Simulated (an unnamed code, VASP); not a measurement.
# Cross-check of ZnS between VASP and the unnamed code

Wanted: the spread between two codes on one cell, functional and k mesh. The structure shown is the end of the unnamed-code relaxation below.

Main program and level: unnamed code; plane waves, with VASP 6.6.1 beside it; PBE.

**1. The starting structure**

Symmetry: I-4m2, No. 119, tetragonal system. The conventional cell has a = 3.772 Å, b = 3.772 Å, c = 5.567 Å, α = 90.00°, β = 90.00°, γ = 90.00°. Nearest to S lie 4 Zn at 2.34 Å. Nearest to Zn lie 4 S at 2.34 Å. Farther neighbours and most contacts between anions are not listed.

Structure file:

```cif
data_structure
_symmetry_space_group_name_H-M 'I-4m2'
_symmetry_Int_Tables_number 119
_cell_length_a 3.7723
_cell_length_b 3.7723
_cell_length_c 5.5672
_cell_angle_alpha 90.000
_cell_angle_beta 90.000
_cell_angle_gamma 90.000
_cell_volume 79.22
loop_
_atom_site_label
_atom_site_type_symbol
_atom_site_symmetry_multiplicity
_atom_site_Wyckoff_symbol
_atom_site_fract_x
_atom_site_fract_y
_atom_site_fract_z
_atom_site_occupancy
S1 S 2 a 0.00000 0.00000 0.00000 1
Zn1 Zn 2 c 0.00000 0.50000 0.25000 1
```

**2. The unnamed code: relaxation, PBE**

The unnamed code runs on its PAW soft_1 files.

This run makes the geometry at which the two programs are then compared.

The input, input.yaml:

```yaml
crystal:
  lattice:
    - [0.0, 2.6673942413, 2.7527899203]
    - [2.6673942413, 0.0, 2.7527899203]
    - [2.6673942413, 2.6673942413, 0.0]
  atoms:
    - { symbol: S, position: [0.0, 0.0, 0.0] }
    - { symbol: Zn, position: [0.75, 0.75, 0.75] }
  conventional_axes: [[-1, 1, 1], [1, -1, 1], [1, 1, -1]]
kpoints:
  mp_grid: { grid: [12, 12, 12] }
hamiltonian:
  xc: pbe
  pseudopotentials: { kind: paw, paw: { folder: soft_1 } }
scf:
  occupations: { method: fixed }
output:
  forces: true
  stress: true
  eigenvalues: true
relax:
  adjacent_minimum: "off"
  f_tol: 0.001
  max_steps: 60
  cell: { stress_tol: 0.01, fix: [a, b, gamma] }
```

Command:

```console
> dft run input.yaml --threads 4 --pin off --max-ram 10240MiB --backend cpu --events-out ev --progress --plain --runs-dir out
```

Numbers of over 12 decimals in the logs are rounded to 6 here.

Output:

```text
Engine: dft, aarch64-unknown-linux-gnu
Pseudopotentials: kind: paw
Pseudopotential: S, paw, valence charge 6, recommended cutoff 420 eV (normal), soft_1/S.paw
Pseudopotential: Zn, paw, valence charge 12, recommended cutoff 420 eV (normal), soft_1/Zn.paw
Functional definition: PBE
  parameter kappa = 0.804
  parameter beta = 0.066725
  exchange = pbe_x(kappa = kappa, mu = beta*pi^2/3)
  correlation = pbe_c(beta = beta)
Crystal: 2 atoms, lattice volume = 39.172 Å³
Basis set: ecut = 420 eV, 749 PW (Γ), exchange–correlation on 54×54×54 points (8 copies of the dense FFT grid, shifted against one another)
Bands: 13, of which v1, the nominal top of the filled ones, is band 9 counted from 1 (8 counted from 0)
Symmetry: 8 space group operations
Space group: I-4m2 (ITA 119), of the structure as read, at distance tolerance 3.4e-5 Å
k-points: 163 of 1728 (time reversal used)
Non-local potential: S, projectors of the file, l = 0: 2, l = 1: 2, l = 2: 1
Non-local potential: Zn, projectors of the file, l = 0: 2, l = 1: 2, l = 2: 3, l = 3: 1
PAW form: soft (Blöchl's): semilocal exchange-correlation on the pseudo side does not see the compensation charge
PAW one-centre angular grid: S, 110 points (default); XC on 64 Gauss nodes
PAW one-centre angular grid: Zn, 590 points (default); XC on 64 Gauss nodes
Initial density: superposition of atomic densities (chi_scale 0.1, normalization cell, long waves kept (reshape's long-wave potential 0.00 eV rms))
Initial wavefunctions: pseudopotential atomic-orbital guess
Functional: x = pbe(κ = 0.804, μ = 0.219515), c = pbe(β = 0.066725)
SCF iter   1: F=—  HF=-4222.819312 eV  |F-HF|=—  |Δ(HF+E_count)|=         —  Δρ=4.13e-2  dr2=4.11e-1  ethr=3.10e-3  ⟨swp⟩=5.1  Hψ=12680  notcnv=0  defer=313
preconditioner: auto → none  [insulator: Δε(μ)=2.299 eV  Ē_g=12.580 eV  n_scr=14 (ndim 8)  ℏωp=25.2 eV  f_vac=0.000  ε∞_Penn≈5.0]
SCF iter   2: F=—  HF=-4222.736004 eV  |F-HF|=—  |Δ(HF+E_count)|=   8.33e-2  Δρ=1.45e-2  dr2=4.55e-2  ethr=2.28e-3  ⟨swp⟩=2.0  Hψ=5038  notcnv=0  defer=316
SCF iter   3: F=—  HF=-4222.728692 eV  |F-HF|=—  |Δ(HF+E_count)|=   7.31e-3  Δρ=1.05e-2  dr2=2.11e-2  ethr=2.53e-4  ⟨swp⟩=2.0  Hψ=3751  notcnv=0  defer=324
SCF iter   4: F=—  HF=-4222.725197 eV  |F-HF|=—  |Δ(HF+E_count)|=   3.49e-3  Δρ=2.49e-3  dr2=1.72e-3  ethr=1.17e-4  ⟨swp⟩=2.0  Hψ=5055  notcnv=0  defer=324
SCF iter   5: F=—  HF=-4222.725136 eV  |F-HF|=—  |Δ(HF+E_count)|=   6.09e-5  Δρ=6.35e-4  dr2=8.97e-5  ethr=9.57e-6  ⟨swp⟩=2.2  Hψ=3578  notcnv=0  defer=326
SCF iter   6: F=—  HF=-4222.725175 eV  |F-HF|=—  |Δ(HF+E_count)|=   3.85e-5  Δρ=1.01e-4  dr2=1.82e-6  ethr=4.98e-7  ⟨swp⟩=2.6  Hψ=3696  notcnv=0  defer=181
SCF iter   7: F=-4222.725175 eV  HF=-4222.725175 eV  |F-HF|=4.36e-8  |Δ(HF+E_count)|=   3.17e-7  Δρ=1.29e-5  dr2=3.85e-8  ethr=5.56e-10  ⟨swp⟩=7.3  Hψ=16022  notcnv=0
SCF 1 converged in 7 iterations: F = -4222.725175 eV  dr2 = 3.85e-8
  greatest PAW one-centre occupation: 0.983 electrons in one spin orbital (limit 2), on the Zn atom at site 1 (counted from 0), in its partial waves of l = 2
relax step   1: F+E_penalty+E_count = -4222.72517516 eV  Δ(F+E_penalty+E_count) = +0.000e0 eV  max|allowed force component| = 1.943e-16 eV/Å  Δτ_max = 0.0000 Å  P = +2.133 GPa  Ω = 39.172 Å³  fix = [a, b, gamma]  reactions: a +2.581, b +2.581 GPa  (7 SCF iters, dr2 threshold 1.00e-7 eV, accepted)
[...]
relax step   2: F+E_penalty+E_count = -4222.72642732 eV  Δ(F+E_penalty+E_count) = -1.252e-3 eV  max|allowed force component| = 9.714e-17 eV/Å  Δτ_max = 0.0000 Å  P = +1.630 GPa  Ω = 39.420 Å³  energy of the carried Pulay correction = -1.213e-4 eV  fix = [a, b, gamma]  reactions: a +2.177, b +2.177 GPa  (4 SCF iters, dr2 threshold 2.00e-7 eV, accepted)
[...]
relax step   3: F+E_penalty+E_count = -4222.72666013 eV  Δ(F+E_penalty+E_count) = -2.328e-4 eV  max|allowed force component| = 8.327e-17 eV/Å  Δτ_max = 0.0000 Å  P = +1.256 GPa  Ω = 39.610 Å³  energy of the carried Pulay correction = -2.134e-4 eV  fix = [a, b, gamma]  reactions: a +1.879, b +1.879 GPa  (4 SCF iters, dr2 threshold 2.00e-7 eV, accepted)
[...]
relax step   4: F+E_penalty+E_count = -4222.72687476 eV  Δ(F+E_penalty+E_count) = -2.146e-4 eV  max|allowed force component| = 8.327e-17 eV/Å  Δτ_max = 0.0000 Å  P = +1.256 GPa  Ω = 39.610 Å³  fix = [a, b, gamma]  reactions: a +1.880, b +1.880 GPa  stress off target by 8.46e-3 GPa on what of the cell is left free  SCF on the basis re-selected at this cell (its energy is not comparable with the rows above)  (8 SCF iters)
basis re-selected at this cell: Δ(F+E_penalty+E_count) = -2.146e-4 eV, ΔP = +0.000 GPa vs the last step (what re-selecting the basis moved, of the pressure what is left beyond the Pulay correction that the steps carried, after the strain that the cell walked since its last selection, with what the two solves' SCF thresholds leave and, on support functions, any second-order correction that the steps lacked; it is no m [...]
SCF converged after 8 iterations
Free energy (F): -4222.726875 eV
Harris-Foulkes:  -4222.726875 eV  (|F-HF|=2.73e-12)
Internal energy: -4222.726875 eV  (E = F + TS)
E sigma→0 (E₀):  -4222.726875 eV
Fermi energy:    5.770960 eV
--- Per-component energies (eV) ---
  E_band       = 4.111949
  E_kinetic    = 253.134773
  E_local      = -2269.528652  (includes V_loc(G=0)·N_el)
  E_nonlocal   = 854.775403
  E_hartree    = 864.712310
  E_xc         = -167.332491
  E_vxc        = -133.702248  (∫ρ·V_xc dr)
  E_paw        = -2506.487923  (= ΣΔE_a)
  E_vpaw       = -429.991686  (= ΣTr[D̂ρ^β])
  E_aug_tail   = -0.000256  (compensation charges beyond the density's cutoff)
  E_ewald      = -1252.000040
  E_smearing   = -0.000000  (= −TS)
  E_closure    = -0.000000  (closes the sum)
  Σ components = -4222.726875   (vs F -4222.726875, Δ=0.00e0)
--- Forces (eV/Å), atoms counted from 1 ---
  atom   1  S     -0.00000000    -0.00000000     0.00000000
  atom   2  Zn     0.00000000     0.00000000    -0.00000000
  max |Σ_I F_I| component: 6.94e-17 eV/Å
--- Stress (GPa, compression-positive) ---
        1.879908      -0.000000      -0.000000
       -0.000000       1.879908       0.000000
       -0.000000       0.000000       0.008465
  P = ⅓ Tr σ = 1.2561 GPa (12.561 kbar)
--- Band table (eV; the first three rows and the last of 163) ---
  k-point 0: bands = [... 5 lower, -0.1032, 5.6077, 5.7710, 5.7710, 7.7987, 12.1003, 12.1042, 12.1042]
  k-point 1: bands = [... 5 lower, -0.1047, 5.1200, 5.5985, 5.7082, 8.2671, 12.0092, 12.2294, 12.2308]
  k-point 2: bands = [... 5 lower, -0.1076, 4.0372, 5.4025, 5.5459, 8.9112, 12.0320, 12.5032, 12.5298]
  k-point 162: bands = [... 5 lower, 0.0608, 1.0124, 3.6650, 3.6650, 9.2852, 10.0565, 16.3153, 17.6820]
--- Relaxed structure (3 steps of the walk, 3 accepted, 1 SCFs on fresh bases) ---
  F+E_penalty+E_count = -4222.72687476 eV   max|allowed force component| = 8.327e-17 eV/Å   (the final SCF, on the basis selected at the relaxed cell)
  cell:  # Å, volume = 39.6105 Å³
    - [-8.549815421761451e-19, 2.6673942413, 2.783594]
    - [2.6673942413, 0, 2.783594]
    - [2.6673942413, 2.6673942413, -8.2845873025061665e-19]
  atoms:
    - { symbol: S, position: [0, 0, 0] }
    - { symbol: Zn, position: [0.750000, 0.750000, 0.750000] }
```

Wall time 11 s (4 threads of Arm Neoverse V1, shared host); peak memory 0.42 GiB.

**3. VASP: single point, PBE, pair 1**

The same cell, functional and mesh now go to VASP, with its own data sets.

Lines of VASP's logs that name or quote its potential files are left out.

The input, INCAR:

```
SYSTEM = ZnS
PREC = Accurate
ENCUT = 500
EDIFF = 1E-06
NELM = 120
ISMEAR = 0
SIGMA = 0.01
LREAL = .FALSE.
ALGO = Normal
GGA = PE
NBANDS = 15
LORBIT = 11
LWAVE = .FALSE.
LCHARG = .FALSE.
ISIF = 2
LASPH = .TRUE.
GGA_COMPAT = .FALSE.
EFERMI = MIDGAP
KPAR = 2
```

The input, POSCAR:

```
ZnS
1.0
    0.0000000000      2.6673942413      2.7835938767
    2.6673942413      0.0000000000      2.7835938767
    2.6673942413      2.6673942413      0.0000000000
S Zn
1 1
Direct
    0.0000000000      0.0000000000      0.0000000000
    0.7500000000      0.7500000000      0.7500000000
```

The input, KPOINTS:

```
Automatic mesh
0
Gamma
12 12 12
0 0 0
```

PAW data sets: S and Zn (PBE family, release 64).

Command:

```console
> mpirun -np 2 vasp_std
```

Output:

```text
[banner, memory and clock lines left out]
running    2 mpi-ranks, on    1 nodes
 distrk:  each k-point on    1 cores,    2 groups
 distr:  one band on    1 cores,    1 groups

 POSCAR found type information on POSCAR S Zn
 POSCAR found :  2 types and       2 ions
 LDA part: xc-table for (Slater+PW92), standard interpolation
 POSCAR, INCAR and KPOINTS ok, starting setup
 FFT: planning ... GRIDC
 FFT: planning ... GRID_SOFT
 FFT: planning ... GRID
 WAVECAR not read
 entering main loop
       N       E                     dE             d eps       ncg     rms          rms(c)
DAV:   1     0.817196944375E+02    0.81720E+02   -0.83566E+03  4890   0.137E+03
DAV:   2    -0.191225954822E+01   -0.83632E+02   -0.78115E+02  5555   0.262E+02
DAV:   3    -0.721530513266E+01   -0.53030E+01   -0.52774E+01  6045   0.630E+01
DAV:   4    -0.727024375274E+01   -0.54939E-01   -0.54922E-01  5898   0.682E+00
DAV:   5    -0.727088727374E+01   -0.64352E-03   -0.64350E-03  6227   0.703E-01    0.681E+00
DAV:   6    -0.686200173097E+01    0.40889E+00   -0.79007E-01  7453   0.319E+01    0.530E+00
DAV:   7    -0.684264639462E+01    0.19355E-01   -0.26766E-01  5639   0.482E+00    0.273E+00
DAV:   8    -0.684198226615E+01    0.66413E-03   -0.53160E-03  6047   0.838E-01    0.738E-01
DAV:   9    -0.684224481580E+01   -0.26255E-03   -0.12481E-03  5877   0.294E-01    0.961E-02
DAV:  10    -0.684240972140E+01   -0.16491E-03   -0.19916E-04  5647   0.135E-01    0.483E-02
DAV:  11    -0.684240623271E+01    0.34887E-05   -0.30286E-05  6241   0.804E-02    0.656E-03
DAV:  12    -0.684240700084E+01   -0.76813E-06   -0.38698E-06  5688   0.235E-02
   1 F= -.68424070E+01 E0= -.68424070E+01  d E =0.000000E+00
```

OUTCAR, selected parts (step 3):

```text
ion  position               nearest neighbor table
   1  0.000  0.000  0.000-   2 2.34   2 2.34   2 2.34   2 2.34
   2  0.750  0.750  0.750-   1 2.34   1 2.34   1 2.34   1 2.34

  LATTYP: Found a body centered tetragonal cell.
 ALAT       =     3.7722651122
 C/A-ratio  =     1.4758209160

 Subroutine GETGRP returns: Found  8 space group operations
 (whereof  8 operations were pure point group operations)

The static configuration has the point symmetry D_2d.

 Found    163 irreducible k-points:

   k-points           NKPTS =    163   k-points in BZ     NKDIM =    163   number of bands    NBANDS=     15

   dimension x,y,z NGX =    28 NGY =   28 NGZ =   28
   dimension x,y,z NGXF=    56 NGYF=   56 NGZF=   56

   ENCUT  =  500.0 eV  36.75 Ry    6.06 a.u.   7.03  7.03  6.88*2*pi/ulx,y,z

   NELECT =      18.0000    total number of electrons

 k-points in reciprocal lattice and weights: Automatic mesh
   0.00000000  0.00000000  0.00000000       0.001
   0.08333333  0.00000000  0.00000000       0.005
   0.16666667  0.00000000  0.00000000       0.005
   0.25000000  0.00000000  0.00000000       0.005
   0.33333333  0.00000000  0.00000000       0.005
   0.41666667  0.00000000  0.00000000       0.005
   0.50000000  0.00000000  0.00000000       0.002
   0.08333333  0.08333333  0.00000000       0.001
   0.16666667  0.08333333  0.00000000       0.005
[...]
-0.33333333  0.16666667  0.50000000       0.002
  -0.25000000  0.25000000  0.50000000       0.001

 average (electrostatic) potential at core
       1 -88.6020       2 -36.2861

 E-fermi :   3.1395

 k-point     1 :       0.0000    0.0000    0.0000
  band No.  band energies     occupation
    ...
      5      -3.7672      2.00000
      6      -3.7553      2.00000
      7       1.9595      2.00000
      8       2.1213      2.00000
      9       2.1213      2.00000
     10       4.1577      0.00000
     11       8.4794      0.00000
     12       8.4825      0.00000
     13       8.4825      0.00000
     14      13.3911      0.00000
    ...

 k-point     2 :       0.0833    0.0000    0.0000
  band No.  band energies     occupation
    ...
      5      -3.7674      2.00000
      6      -3.7568      2.00000
      7       1.4703      2.00000
      8       1.9496      2.00000
      9       2.0586      2.00000
     10       4.6267      0.00000
     11       8.3869      0.00000
     12       8.6083      0.00000
     13       8.6107      0.00000
     14      13.1228      0.00000
    ...

 k-point     3 :       0.1667    0.0000    0.0000
  band No.  band energies     occupation
    ...
      5      -3.7662      2.00000
      6      -3.7596      2.00000
      7       0.3866      2.00000
      8       1.7538      2.00000
      9       1.8967      2.00000
     10       5.2713      0.00000
     11       8.4097      0.00000
     12       8.8847      0.00000
     13       8.9103      0.00000
     14      12.7802      0.00000
    ...

  Total        0.5006493      0.5006493      0.0409147      0.0000000      0.0000000      0.0000000
  in kB       20.2504123     20.2504123      1.6549286      0.0000000      0.0000000      0.0000000
  external PRESSURE =      14.0519177 kB  Pullay stress =       0.0000000 kB

  energy-cutoff  :      500.00
  volume of cell :       39.61
      direct lattice vectors                 reciprocal lattice vectors
     0.000000000  2.667394241  2.783593877    -0.187448856  0.187448856  0.179623904
     2.667394241  0.000000000  2.783593877     0.187448856 -0.187448856  0.179623904
     2.667394241  2.667394241  0.000000000     0.187448856  0.187448856 -0.179623904

 POSITION                                       TOTAL-FORCE (eV/Angst)
 -----------------------------------------------------------------------------------
      0.00000      0.00000      0.00000        -0.000000     -0.000000      0.000000
      4.00109      4.00109      4.17539         0.000000      0.000000     -0.000000
 -----------------------------------------------------------------------------------
    total drift:                                0.000000      0.000000      0.000002

  FREE ENERGIE OF THE ION-ELECTRON SYSTEM (eV)
  ---------------------------------------------------
  free  energy   TOTEN  =        -6.8424070008 eV

  energy  without entropy=       -6.8424070008  energy(sigma->0) =       -6.84240700

 total charge
# of ion       s       p       d       tot
------------------------------------------
    1        1.315   2.435   0.000   3.750
    2        0.518   0.471   9.799  10.789
--------------------------------------------------
tot          1.833   2.906   9.799  14.539

[... 3 further parts left out ...]
```

The run ends at a pressure of 1.41 GPa.

**4. Comparison**

Known differences besides the potentials themselves: fixed occupations in the unnamed code, narrow Gaussian smearing in VASP; the cutoff is 420 eV in the unnamed code and 500 eV in VASP; the unnamed code's pressure holds a Pulay correction, VASP's none. Total energies have different zeros and are not compared.

Both answers:

| quantity | unnamed code | VASP | difference |
| --- | --- | --- | --- |
| pressure (GPa) | 1.26 | 1.41 | -0.15 |
| gap on the k mesh (eV) | 2.028 | 2.036 | -0.009 |

A gap on the mesh is an upper bound, since the band edges may lie between its points.

**5. The unnamed code: relaxation, PBE**

This run makes the geometry at which the two programs are then compared. The cell compared in this pair holds 39.23 Å³, against 39.61 Å³ for the pair before.

The structure compared here is the end of the unnamed-code relaxation.

Changes to input.yaml since step 2:

```diff
@@ -2,5 +2,5 @@
   lattice:
-    - [0.0, 2.6673942413, 2.7527899203]
-    - [2.6673942413, 0.0, 2.7527899203]
-    - [2.6673942413, 2.6673942413, 0.0]
+    - [0.0, 2.6401759327, 2.7835938767]
+    - [2.6401759327, 0.0, 2.7835938767]
+    - [2.6401759327, 2.6401759327, 0.0]
   atoms:
```

Command:

```console
> dft run input.yaml --threads 4 --pin off --max-ram 10240MiB --backend cpu --events-out ev --progress --plain --runs-dir out
```

Output:

```text
[...]
Crystal: 2 atoms, lattice volume = 38.806 Å³
Basis set: ecut = 420 eV, 757 PW (Γ), exchange–correlation on 54×54×50 points (8 copies of the dense FFT grid, shifted against one another)
Bands: 13, of which v1, the nominal top of the filled ones, is band 9 counted from 1 (8 counted from 0)
Symmetry: 8 space group operations
[...]
k-points: 163 of 1728 (time reversal used)
[...]
k-point 162: bands = [... 5 lower, 0.1377, 1.0213, 3.8373, 3.8373, 9.4747, 10.3163, 16.3382, 17.8951]
--- Relaxed structure (3 steps of the walk, 3 accepted, 1 SCFs on fresh bases) ---
[...]
cell:  # Å, volume = 39.2310 Å³
    - [0, 2.6401759327, 2.814064]
    - [2.6401759327, 0, 2.814064]
    - [2.6401759327, 2.6401759327, 0]
  atoms:
    - { symbol: S, position: [0, 0, 0] }
    - { symbol: Zn, position: [0.750000, 0.750000, 0.750000] }
[key lines of the parts left out:]
SCF converged after 7 iterations
Free energy (F): -4222.714856 eV
Fermi energy:    5.923758 eV
P = ⅓ Tr σ = 1.9385 GPa (19.385 kbar)
```

It took 11 s on 4 threads of Arm Neoverse V1, shared host; peak memory 0.43 GiB.

**6. VASP: single point, PBE, pair 2**

The same cell, functional and mesh now go to VASP, with its own data sets.

INCAR is that of step 3.

The input, POSCAR:

```
ZnS
1.0
    0.0000000000      2.6401759327      2.8140641686
    2.6401759327      0.0000000000      2.8140641686
    2.6401759327      2.6401759327      0.0000000000
S Zn
1 1
Direct
    0.0000000000      0.0000000000      0.0000000000
    0.7500000000      0.7500000000      0.7500000000
```

KPOINTS is that of step 3.

Command:

```console
> mpirun -np 2 vasp_std
```

Output:

```text
[... set-up lines as in an earlier step ...]
 entering main loop
       N       E                     dE             d eps       ncg     rms          rms(c)
DAV:   1     0.818117951847E+02    0.81812E+02   -0.84589E+03  4890   0.138E+03
DAV:   2    -0.195130233290E+01   -0.83763E+02   -0.78595E+02  5513   0.262E+02
DAV:   3    -0.720525956368E+01   -0.52540E+01   -0.52267E+01  6045   0.625E+01
DAV:   4    -0.725997519666E+01   -0.54716E-01   -0.54699E-01  5912   0.676E+00
[...]
DAV:  10    -0.683000878038E+01   -0.16182E-03   -0.20011E-04  5843   0.126E-01    0.448E-02
DAV:  11    -0.683000530956E+01    0.34708E-05   -0.26868E-05  6115   0.656E-02    0.673E-03
DAV:  12    -0.683000595976E+01   -0.65020E-06   -0.36785E-06  5723   0.227E-02
   1 F= -.68300060E+01 E0= -.68300060E+01  d E =0.000000E+00
```

Hardware: 2 MPI ranks of Intel Xeon Platinum 8488C (Sapphire Rapids), shared host.

(Part 1 of 2 ends here.)

[Lines on the potential files, build, host, timing and source positions are cut from VASP's logs without a mark.]

[Logs are printed without paths, hosts, clocks, repeated set-up lines and the standing remarks that a program may print on its own settings, such as how far it seeks lower states.]

[Hosts, paths, dates, database ids (printed as entryN), source tags and the programs' standing remarks are cut or masked in the printed files.]

[VASP runs that did not converge can be left out without a line of their own.]
